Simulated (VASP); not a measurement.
# A VASP study of SmS (r2SCAN + U): structure first, properties next, part 2 of 8

What structure and properties does r2SCAN + U give SmS, and how near are they to the measured ones? The start is a cell from a database of measured crystal structures.

VASP 6.6.1, plane waves and PAW; the level of theory is named at each step.

Still holding for the runs below: The cell holds one magnetic atom, so no antiferromagnetic order fits into it. The k-mesh is coarse for a metal. DFT+U on an f shell has many metastable occupations, and no search among them was made.

So far: The starting structure; Full relaxation (r2SCAN + U).

The database entry behind the starting cell differs from later determinations by our own check (inexact against later determinations), so it need not match the best structure at ambient conditions.

## Step 2: Full relaxation (r2SCAN + U) (continued)

Level of this step: r2SCAN, DFT+U (Sm f 6 eV), spin-polarised from a ferromagnetic start (one magnetic atom a cell); plane waves and PAW (Sm, S) (VASP).

Relaxation path:

| step | energy less that of the first step (eV) | largest force (eV/Å) | pressure (GPa) | volume (Å³) |
| --- | --- | --- | --- | --- |
| 1 | 0.0000 | 0.0000 | -0.91 | 50.82 |
| 2 | -0.0020 | 0.0000 | 0.30 | 49.78 |
| 3 | -0.0022 | 0.0000 | -0.05 | 50.04 |

| conventional cell, symmetrised | before | after | change |
| --- | --- | --- | --- |
| a (Å) | 5.880 | 5.850 | -0.5 % |
| b (Å) | 5.880 | 5.850 | -0.5 % |
| c (Å) | 5.880 | 5.850 | -0.5 % |
| volume (Å³/atom) | 25.41 | 25.02 | -1.5 % |

The relaxed structure:

```xyz
2
Lattice="0.0000 2.9248 2.9248 2.9248 0.0000 2.9248 2.9248 2.9248 0.0000" Properties=species:S:1:pos:R:3 pbc="T T T"
Sm    2.9248    2.9248    2.9248
S     0.0000    0.0000    0.0000
```

Numbers from this step:

```yaml
electrons: 22
bands: 18
irreducible_k_points: 20
symmetry_operations: 48
free_energy_toten: -46.90 eV
energy_at_zero_smearing: -46.90 eV
fermi_energy: 5.087 eV
pressure: -0.04699 GPa
moment_of_the_cell_from_the_last_line_of_the_log: 5.875 μB
metallic: yes
scf_cycles_over_all_ionic_steps: 52
```

Spin moment in the PAW sphere by atom:

| atom | spin moment in the PAW sphere (μB) |
| --- | --- |
| Sm1 | 5.46 |
| S2 | -0.08 |

It ends with forces that vanish by symmetry and a pressure of -0.05 GPa. The volume lies -1.5 % from that of the database's start, which holds the thermal and zero-point expansion of its experiment.

## Step 3: Second relaxation

The basis stayed that of the start cell while the cell moved. A rerun from the cell reached resets it; the error of the finite cutoff stays.

File INCAR:

```
SYSTEM = SmS
PREC = Accurate
ENCUT = 450
EDIFF = 1E-06
NELM = 150
ISMEAR = 0
SIGMA = 0.05
LREAL = .FALSE.
ALGO = Normal
METAGGA = R2SCAN
LASPH = .TRUE.
NBANDS = 18
ISPIN = 2
MAGMOM = 5 0
LDAU = .TRUE.
LDAUTYPE = 2
LDAUL = 3 -1
LDAUU = 6 0
LDAUJ = 0 0
LDAUPRINT = 1
LMAXMIX = 6
AMIX = 0.2
BMIX = 1E-04
AMIX_MAG = 0.8
BMIX_MAG = 1E-04
LORBIT = 11
LWAVE = .FALSE.
LCHARG = .FALSE.
KPAR = 2
IBRION = 2
NSW = 60
ISIF = 3
EDIFFG = -0.01
```

File POSCAR:

```
SmS
1.0
    0.0000000000      2.9248331340      2.9248331340
    2.9248331340      0.0000000000      2.9248331340
    2.9248331340      2.9248331340      0.0000000000
Sm S
1 1
Direct
    0.5000000000      0.5000000000      0.5000000000
    0.0000000000      0.0000000000      0.0000000000
```

File KPOINTS:

```
Automatic mesh
0
Gamma
7 7 7
0 0 0
```

PAW data sets: Sm and S (PBE family, release 64).

On the command line:

```sh
$ mpirun -np 2 vasp_std
```

The log of the run:

```text
[banner, memory and clock lines left out]
running    2 mpi-ranks, on    1 nodes
 distrk:  each k-point on    1 cores,    2 groups
 distr:  one band on    1 cores,    1 groups

 POSCAR found type information on POSCAR SmS
 POSCAR found :  2 types and       2 ions
 [... a notice as in an earlier step ...]

 LDA part: xc-table for (None), standard interpolation
 POSCAR, INCAR and KPOINTS ok, starting setup
 FFT: planning ... GRIDC
 FFT: planning ... GRID_SOFT
 FFT: planning ... GRID
 WAVECAR not read
 entering main loop
       N       E                     dE             d eps       ncg     rms          rms(c)
DAV:   1     0.113358008982E+03    0.11336E+03   -0.78013E+03  1808   0.403E+03
DAV:   2    -0.223439839546E+02   -0.13570E+03   -0.12502E+03  1910   0.351E+02
DAV:   3    -0.435032224626E+02   -0.21159E+02   -0.20802E+02  2548   0.156E+02
DAV:   4    -0.455534012563E+02   -0.20502E+01   -0.19957E+01  2742   0.358E+01
DAV:   5    -0.458205763527E+02   -0.26718E+00   -0.26522E+00  2560   0.106E+01    0.878E+01
DAV:   6    -0.470074334406E+02   -0.11869E+01   -0.42475E+01  1952   0.125E+02    0.430E+01
DAV:   7    -0.460179323939E+02    0.98950E+00   -0.99244E+00  2232   0.875E+01    0.369E+01
DAV:   8    -0.461831932870E+02   -0.16526E+00   -0.83488E-01  2708   0.135E+01    0.236E+01
DAV:   9    -0.465345346365E+02   -0.35134E+00   -0.18088E+00  2670   0.186E+01    0.144E+01
DAV:  10    -0.467192776891E+02   -0.18474E+00   -0.10508E+00  2550   0.136E+01    0.908E+00
DAV:  11    -0.468744015465E+02   -0.15512E+00   -0.34513E-01  2686   0.117E+01    0.474E+00
DAV:  12    -0.468431617244E+02    0.31240E-01   -0.17408E-01  2332   0.120E+01    0.355E+00
DAV:  13    -0.468983939465E+02   -0.55232E-01   -0.56575E-02  2678   0.273E+00    0.107E+00
DAV:  14    -0.468984183300E+02   -0.24384E-04   -0.13801E-02  2574   0.253E+00    0.963E-01
DAV:  15    -0.468968985484E+02    0.15198E-02   -0.25473E-02  2418   0.383E+00    0.384E-01
DAV:  16    -0.468971257287E+02   -0.22718E-03   -0.30276E-03  2660   0.805E-01    0.337E-01
DAV:  17    -0.468973385171E+02   -0.21279E-03   -0.50870E-04  2484   0.191E-01    0.328E-01
DAV:  18    -0.468971748034E+02    0.16371E-03   -0.33777E-04  2166   0.437E-01    0.264E-01
DAV:  19    -0.468971861406E+02   -0.11337E-04   -0.13922E-03  2088   0.951E-01    0.199E-01
DAV:  20    -0.468973118009E+02   -0.12566E-03   -0.45527E-04  2374   0.819E-01    0.199E-01
DAV:  21    -0.468973330129E+02   -0.21212E-04   -0.95277E-05  2316   0.660E-02    0.187E-01
DAV:  22    -0.468973361068E+02   -0.30939E-05   -0.81612E-05  2360   0.141E-01    0.137E-01
DAV:  23    -0.468973466459E+02   -0.10539E-04   -0.11610E-05  2438   0.105E-01    0.708E-02
DAV:  24    -0.468973576012E+02   -0.10955E-04   -0.10643E-05  2326   0.938E-02    0.377E-02
DAV:  25    -0.468973593327E+02   -0.17315E-05   -0.41895E-06  1564   0.374E-02    0.205E-02
DAV:  26    -0.468973602766E+02   -0.94381E-06   -0.15001E-06  1624   0.565E-02
   1 F= -.46897360E+02 E0= -.46894355E+02  d E =-.468974E+02  mag=     5.8744
 curvature:   0.00 expect dE= 0.000E+00 dE for cont linesearch  0.000E+00
 trial: gam= 0.00000 g(F)=  0.250E-59 g(S)=  0.387E-04 ort = 0.000E+00 (trialstep = 0.100E+01)
 search vector abs. value=  0.387E-04
 bond charge predicted
       N       E                     dE             d eps       ncg     rms          rms(c)
DAV:   1    -0.468994823650E+02   -0.21230E-02   -0.16896E-02  2246   0.242E+00    0.623E-01
DAV:   2    -0.468968898150E+02    0.25925E-02   -0.11558E-02  1984   0.334E+00    0.350E-01
DAV:   3    -0.468973551268E+02   -0.46531E-03   -0.12017E-03  2694   0.408E-01    0.227E-01
DAV:   4    -0.468973755336E+02   -0.20407E-04   -0.54393E-04  2030   0.879E-01    0.520E-02
DAV:   5    -0.468973589944E+02    0.16539E-04   -0.12511E-04  2530   0.117E-01    0.350E-02
DAV:   6    -0.468973563692E+02    0.26252E-05   -0.18684E-05  2490   0.295E-02    0.356E-02
DAV:   7    -0.468973563185E+02    0.50689E-07   -0.55777E-07  1432   0.171E-02
   2 F= -.46897356E+02 E0= -.46894385E+02  d E =0.395804E-05  mag=     5.8722
[...]
3 F= -.46897048E+02 E0= -.46894198E+02  d E =0.312324E-03  mag=     5.8680
 curvature:  -2.74 expect dE=-0.368E-02 dE for cont linesearch -0.368E-02
 ZBRENT: interpolating
 opt :   1.3934  next Energy=   -46.897363 (dE=-0.280E-05)
 bond charge predicted
       N       E                     dE             d eps       ncg     rms          rms(c)
DAV:   1    -0.469150612761E+02   -0.18014E-01   -0.11077E-01  2250   0.630E+00    0.192E+00
DAV:   2    -0.468926676021E+02    0.22394E-01   -0.10498E-01  1940   0.115E+01    0.119E+00
DAV:   3    -0.468976241188E+02   -0.49565E-02   -0.57371E-03  2630   0.114E+00    0.615E-01
DAV:   4    -0.468974797681E+02    0.14435E-03   -0.37062E-03  2042   0.218E+00    0.204E-01
DAV:   5    -0.468974025969E+02    0.77171E-04   -0.71468E-04  2598   0.616E-01    0.121E-01
DAV:   6    -0.468973402449E+02    0.62352E-04   -0.27085E-04  2660   0.179E-01    0.857E-02
DAV:   7    -0.468973400247E+02    0.22019E-06   -0.59541E-05  2698   0.105E-01    0.679E-02
DAV:   8    -0.468973361810E+02    0.38437E-05   -0.94237E-05  2694   0.152E-01    0.889E-02
DAV:   9    -0.468973384313E+02   -0.22503E-05   -0.10839E-05  2522   0.628E-02    0.638E-02
DAV:  10    -0.468973428075E+02   -0.43762E-05   -0.12073E-05  2616   0.845E-02    0.379E-02
DAV:  11    -0.468973425616E+02    0.24589E-06   -0.22306E-06  1746   0.482E-02
   4 F= -.46897343E+02 E0= -.46894390E+02  d E =0.177150E-04  mag=     5.8722
 curvature:  -0.01 expect dE=-0.154E-07 dE for cont linesearch -0.154E-07
 trial: gam= 0.00000 g(F)=  0.137E-58 g(S)=  0.306E-05 ort =-0.109E-04 (trialstep = 0.108E+01)
 search vector abs. value=  0.306E-05
 reached required accuracy - stopping structural energy minimisation
```

The job ended after 2.7 min (2 MPI ranks of Intel Xeon 6975P-C (Granite Rapids), shared host; peak memory 0.43 GiB; 5.4 min of CPU time).

Parts of OUTCAR (step 3):

```text
  LATTYP: Found a face centered cubic cell.
 ALAT       =     5.8496662680

The static configuration has the point symmetry O_h .

 Found     20 irreducible k-points:

   ENCUT  =  450.0 eV  33.07 Ry    5.75 a.u.   7.15  7.15  7.15*2*pi/ulx,y,z

   NELECT =      22.0000    total number of electrons

atom =   1  type =  1  l = 3

 onsite density matrix

spin component  1

  0.8190  0.0000  0.2100  0.0000 -0.0000 -0.0000  0.0000
  0.0000  0.9831  0.0000  0.0000  0.0000  0.0000 -0.0000
  0.2100  0.0000  0.7106 -0.0000 -0.0000  0.0000 -0.0000
  0.0000  0.0000 -0.0000  0.9817  0.0000 -0.0000 -0.0000
 -0.0000  0.0000 -0.0000  0.0000  0.7106 -0.0000 -0.2100
 -0.0000  0.0000  0.0000 -0.0000 -0.0000  0.5479 -0.0000
  0.0000 -0.0000 -0.0000 -0.0000 -0.2100 -0.0000  0.8190

spin component  2

  0.0024  0.0000  0.0011 -0.0000 -0.0000  0.0000  0.0000
  0.0000  0.0001 -0.0000  0.0000 -0.0000  0.0000  0.0000
  0.0011 -0.0000  0.0018 -0.0000 -0.0000 -0.0000  0.0000
 -0.0000  0.0000 -0.0000  0.0033 -0.0000 -0.0000  0.0000
 -0.0000 -0.0000 -0.0000 -0.0000  0.0018 -0.0000 -0.0011
  0.0000  0.0000 -0.0000 -0.0000 -0.0000  0.0009 -0.0000
  0.0000  0.0000  0.0000  0.0000 -0.0011 -0.0000  0.0024

 occupancies and eigenvectors

  o =  0.0001  v =  0.0000  0.0000  0.0000  0.0000  0.0000  0.0000  0.0000  0.0000 -1.0000 -0.0000 -0.0000  0.0000  0.0000  0.0000      0.0000  0.0000  0.0000  0.0000  0.0000  0.0000  0.0000  0.0000  0.0000  0.0000  0.0000  0.0000  0.0000  0.0000
  o =  0.0009  v =  0.0000  0.0000  0.0000  0.0000  0.0000  0.0000  0.0000  0.0096 -0.0000 -0.0124 -0.0000 -0.7905 -0.0044 -0.6123      0.0000  0.0000  0.0000  0.0000  0.0000  0.0000  0.0000  0.0000  0.0000  0.0000  0.0000  0.0000  0.0000  0.0000
  o =  0.0009  v =  0.0000  0.0000  0.0000  0.0000  0.0000  0.0000  0.0000 -0.6123 -0.0000  0.7904  0.0000 -0.0124  0.0122 -0.0096      0.0000  0.0000  0.0000  0.0000  0.0000  0.0000  0.0000  0.0000  0.0000  0.0000  0.0000  0.0000  0.0000  0.0000
  o =  0.0009  v =  0.0000  0.0000  0.0000  0.0000  0.0000  0.0000  0.0000  0.0075  0.0000 -0.0097  0.0000 -0.0033  0.9999 -0.0026      0.0000  0.0000  0.0000  0.0000  0.0000  0.0000  0.0000  0.0000  0.0000  0.0000  0.0000  0.0000  0.0000  0.0000
  o =  0.0033  v =  0.0000  0.0000  0.0000  0.0000  0.0000  0.0000  0.0000  0.0011 -0.0000  0.0009  1.0000  0.0013 -0.0000 -0.0016      0.0000  0.0000  0.0000  0.0000  0.0000  0.0000  0.0000  0.0000  0.0000  0.0000  0.0000  0.0000  0.0000  0.0000
  o =  0.0033  v =  0.0000  0.0000  0.0000  0.0000  0.0000  0.0000  0.0000  0.0510 -0.0000  0.0395 -0.0022  0.6111 -0.0000 -0.7889      0.0000  0.0000  0.0000  0.0000  0.0000  0.0000  0.0000  0.0000  0.0000  0.0000  0.0000  0.0000  0.0000  0.0000
  o =  0.0033  v =  0.0000  0.0000  0.0000  0.0000  0.0000  0.0000  0.0000 -0.7889  0.0000 -0.6111  0.0013  0.0395  0.0000 -0.0510      0.0000  0.0000  0.0000  0.0000  0.0000  0.0000  0.0000  0.0000  0.0000  0.0000  0.0000  0.0000  0.0000  0.0000
  o =  0.5479  v = -0.6124  0.0000  0.7906  0.0000 -0.0000 -0.0000  0.0000  0.0000  0.0000  0.0000  0.0000  0.0000  0.0000  0.0000      0.0000  0.0000  0.0000  0.0000  0.0000  0.0000  0.0000  0.0000  0.0000  0.0000  0.0000  0.0000  0.0000  0.0000
  o =  0.5479  v =  0.0000 -0.0000  0.0000  0.0000 -0.3979  0.8641 -0.3082  0.0000  0.0000  0.0000  0.0000  0.0000  0.0000  0.0000      0.0000  0.0000  0.0000  0.0000  0.0000  0.0000  0.0000  0.0000  0.0000  0.0000  0.0000  0.0000  0.0000  0.0000
  o =  0.5479  v =  0.0000 -0.0000 -0.0000 -0.0000 -0.6832 -0.5033 -0.5292  0.0000  0.0000  0.0000  0.0000  0.0000  0.0000  0.0000      0.0000  0.0000  0.0000  0.0000  0.0000  0.0000  0.0000  0.0000  0.0000  0.0000  0.0000  0.0000  0.0000  0.0000
  o =  0.9817  v =  0.0000  0.0000 -0.0000  0.3020 -0.5838 -0.0000  0.7537  0.0000  0.0000  0.0000  0.0000  0.0000  0.0000  0.0000      0.0000  0.0000  0.0000  0.0000  0.0000  0.0000  0.0000  0.0000  0.0000  0.0000  0.0000  0.0000  0.0000  0.0000
  o =  0.9817  v =  0.0000  0.0000 -0.0000  0.9533  0.1849 -0.0000 -0.2387  0.0000  0.0000  0.0000  0.0000  0.0000  0.0000  0.0000      0.0000  0.0000  0.0000  0.0000  0.0000  0.0000  0.0000  0.0000  0.0000  0.0000  0.0000  0.0000  0.0000  0.0000
  o =  0.9817  v = -0.7906  0.0000 -0.6124 -0.0000  0.0000  0.0000 -0.0000  0.0000  0.0000  0.0000  0.0000  0.0000  0.0000  0.0000      0.0000  0.0000  0.0000  0.0000  0.0000  0.0000  0.0000  0.0000  0.0000  0.0000  0.0000  0.0000  0.0000  0.0000
  o =  0.9831  v =  0.0000  1.0000 -0.0000 -0.0000  0.0000  0.0000 -0.0000  0.0000  0.0000  0.0000  0.0000  0.0000  0.0000  0.0000      0.0000  0.0000  0.0000  0.0000  0.0000  0.0000  0.0000  0.0000  0.0000  0.0000  0.0000  0.0000  0.0000  0.0000

 E-fermi :   5.1019

 spin component 1
 k-point     1 :       0.0000    0.0000    0.0000
  band No.  band energies     occupation
    ...
      8       0.7842      1.00000
      9       1.0166      1.00000
     10       2.7920      1.00000
     11       2.7920      1.00000
     12       2.7920      1.00000
     13       5.1725      0.02292
     14       5.1729      0.02227
     15       5.1729      0.02227
     16       5.8487      0.00000
     17       5.8487      0.00000
    ...

 k-point     2 :       0.1429    0.0000    0.0000
  band No.  band energies     occupation
    ...
     10       2.2073      1.00000
     11       2.3815      1.00000
     12       2.3815      1.00000
     13       5.0998      0.52353
     14       5.1000      0.52056
     15       5.1739      0.02078
     16       6.0188      0.00000
     17       6.2849      0.00000
     18       6.2850      0.00000

 k-point     3 :       0.2857    0.0000    0.0000
  band No.  band energies     occupation
    ...
     10       1.6717      1.00000
     11       1.7971      1.00000
     12       1.7971      1.00000
     13       5.0274      0.98235
     14       5.0277      0.98203
     15       5.1765      0.01733
     16       6.5126      0.00000
     17       7.2991      0.00000
     18       7.2992      0.00000

 k-point     4 :       0.4286    0.0000    0.0000
  band No.  band energies     occupation
    ...
     10       1.5058      1.00000
     11       1.5185      1.00000
     12       1.5186      1.00000
     13       4.9981      0.99833
     14       4.9984      0.99829
     15       5.1787      0.01487
     16       7.5526      0.00000
     17       8.4850      0.00000
     18       8.4851      0.00000

  Total        0.0065026      0.0065026      0.0065026     -0.0000000     -0.0000000      0.0000000
  in kB        0.2086783      0.2086783      0.2086783     -0.0000000     -0.0000000      0.0000000
  external PRESSURE =       0.2086783 kB  Pullay stress =       0.0000000 kB

  energy-cutoff  :      450.00
  volume of cell :       49.93
      direct lattice vectors                 reciprocal lattice vectors
    -0.000000000  2.922560100  2.922560100    -0.171082880  0.171082880  0.171082880
     2.922560100  0.000000000  2.922560100     0.171082880 -0.171082880  0.171082880
     2.922560100  2.922560100  0.000000000     0.171082880  0.171082880 -0.171082880

 POSITION                                       TOTAL-FORCE (eV/Angst)
 -----------------------------------------------------------------------------------
      2.92256      2.92256      2.92256         0.000000      0.000000      0.000000
      0.00000      0.00000      0.00000        -0.000000     -0.000000     -0.000000
 -----------------------------------------------------------------------------------
    total drift:                                0.000000     -0.000000      0.000000

  FREE ENERGIE OF THE ION-ELECTRON SYSTEM (eV)
  ---------------------------------------------------
  free  energy   TOTEN  =       -46.8973425616 eV

  energy  without entropy=      -46.8914368771  energy(sigma->0) =      -46.89438972

 total charge
# of ion       s       p       d       f       tot
--------------------------------------------------
    1        2.037   5.729   0.354   5.577  13.696
    2        1.307   2.481   0.000   0.000   3.787
--------------------------------------------------
tot          3.343   8.210   0.354   5.577  17.484

 magnetization (x)
# of ion       s       p       d       f       tot
--------------------------------------------------
    1       -0.033  -0.163   0.097   5.553   5.454
    2       -0.009  -0.074   0.000   0.000  -0.083
--------------------------------------------------
tot         -0.042  -0.236   0.097   5.553   5.371

[... 5 parts as in an earlier step ...]

[... 10 further parts left out ...]
```

CONTCAR:

```
SmS
   1.00000000000000
    -0.0000000000000000    2.9225601002238624    2.9225601002238624
     2.9225601002238624    0.0000000000000000    2.9225601002238624
     2.9225601002238624    2.9225601002238624    0.0000000000000000
  Sm              S
     1     1
Direct
     0.5000000000000000    0.5000000000000000    0.5000000000000000
     0.0000000000000000    0.0000000000000000    0.0000000000000000
```

Little changed from the start: no atom moved by 0.005 Å and no cell edge by 0.1 %.

This step gave:

| Property | Result |
| --- | --- |
| energy at zero smearing | -46.89 eV |
| Fermi energy | 5.102 eV |
| pressure | 0.02087 GPa |
| moment of the cell, from the last line of the log | 5.872 μB |
| SCF cycles over all ionic steps | 56 |

It ends with forces that vanish by symmetry and a pressure of 0.02 GPa.

[end of part 2 of 8]

[Lines on the potential files, build, host, timing and source positions are cut from VASP's logs without a mark.]

[Logs are printed without paths, hosts, clocks, repeated set-up lines and the standing remarks that a program may print on its own settings, such as how far it seeks lower states.]

[Hosts, paths, dates, database ids (printed as entryN), source tags and the programs' standing remarks are cut or masked in the printed files.]

[A measured line is paired with the nearest computed mode of its activity, which favours agreement.]

[In band tables of VASP the shares of atoms and orbitals are scaled to a sum of 1 inside the atoms' spheres.]
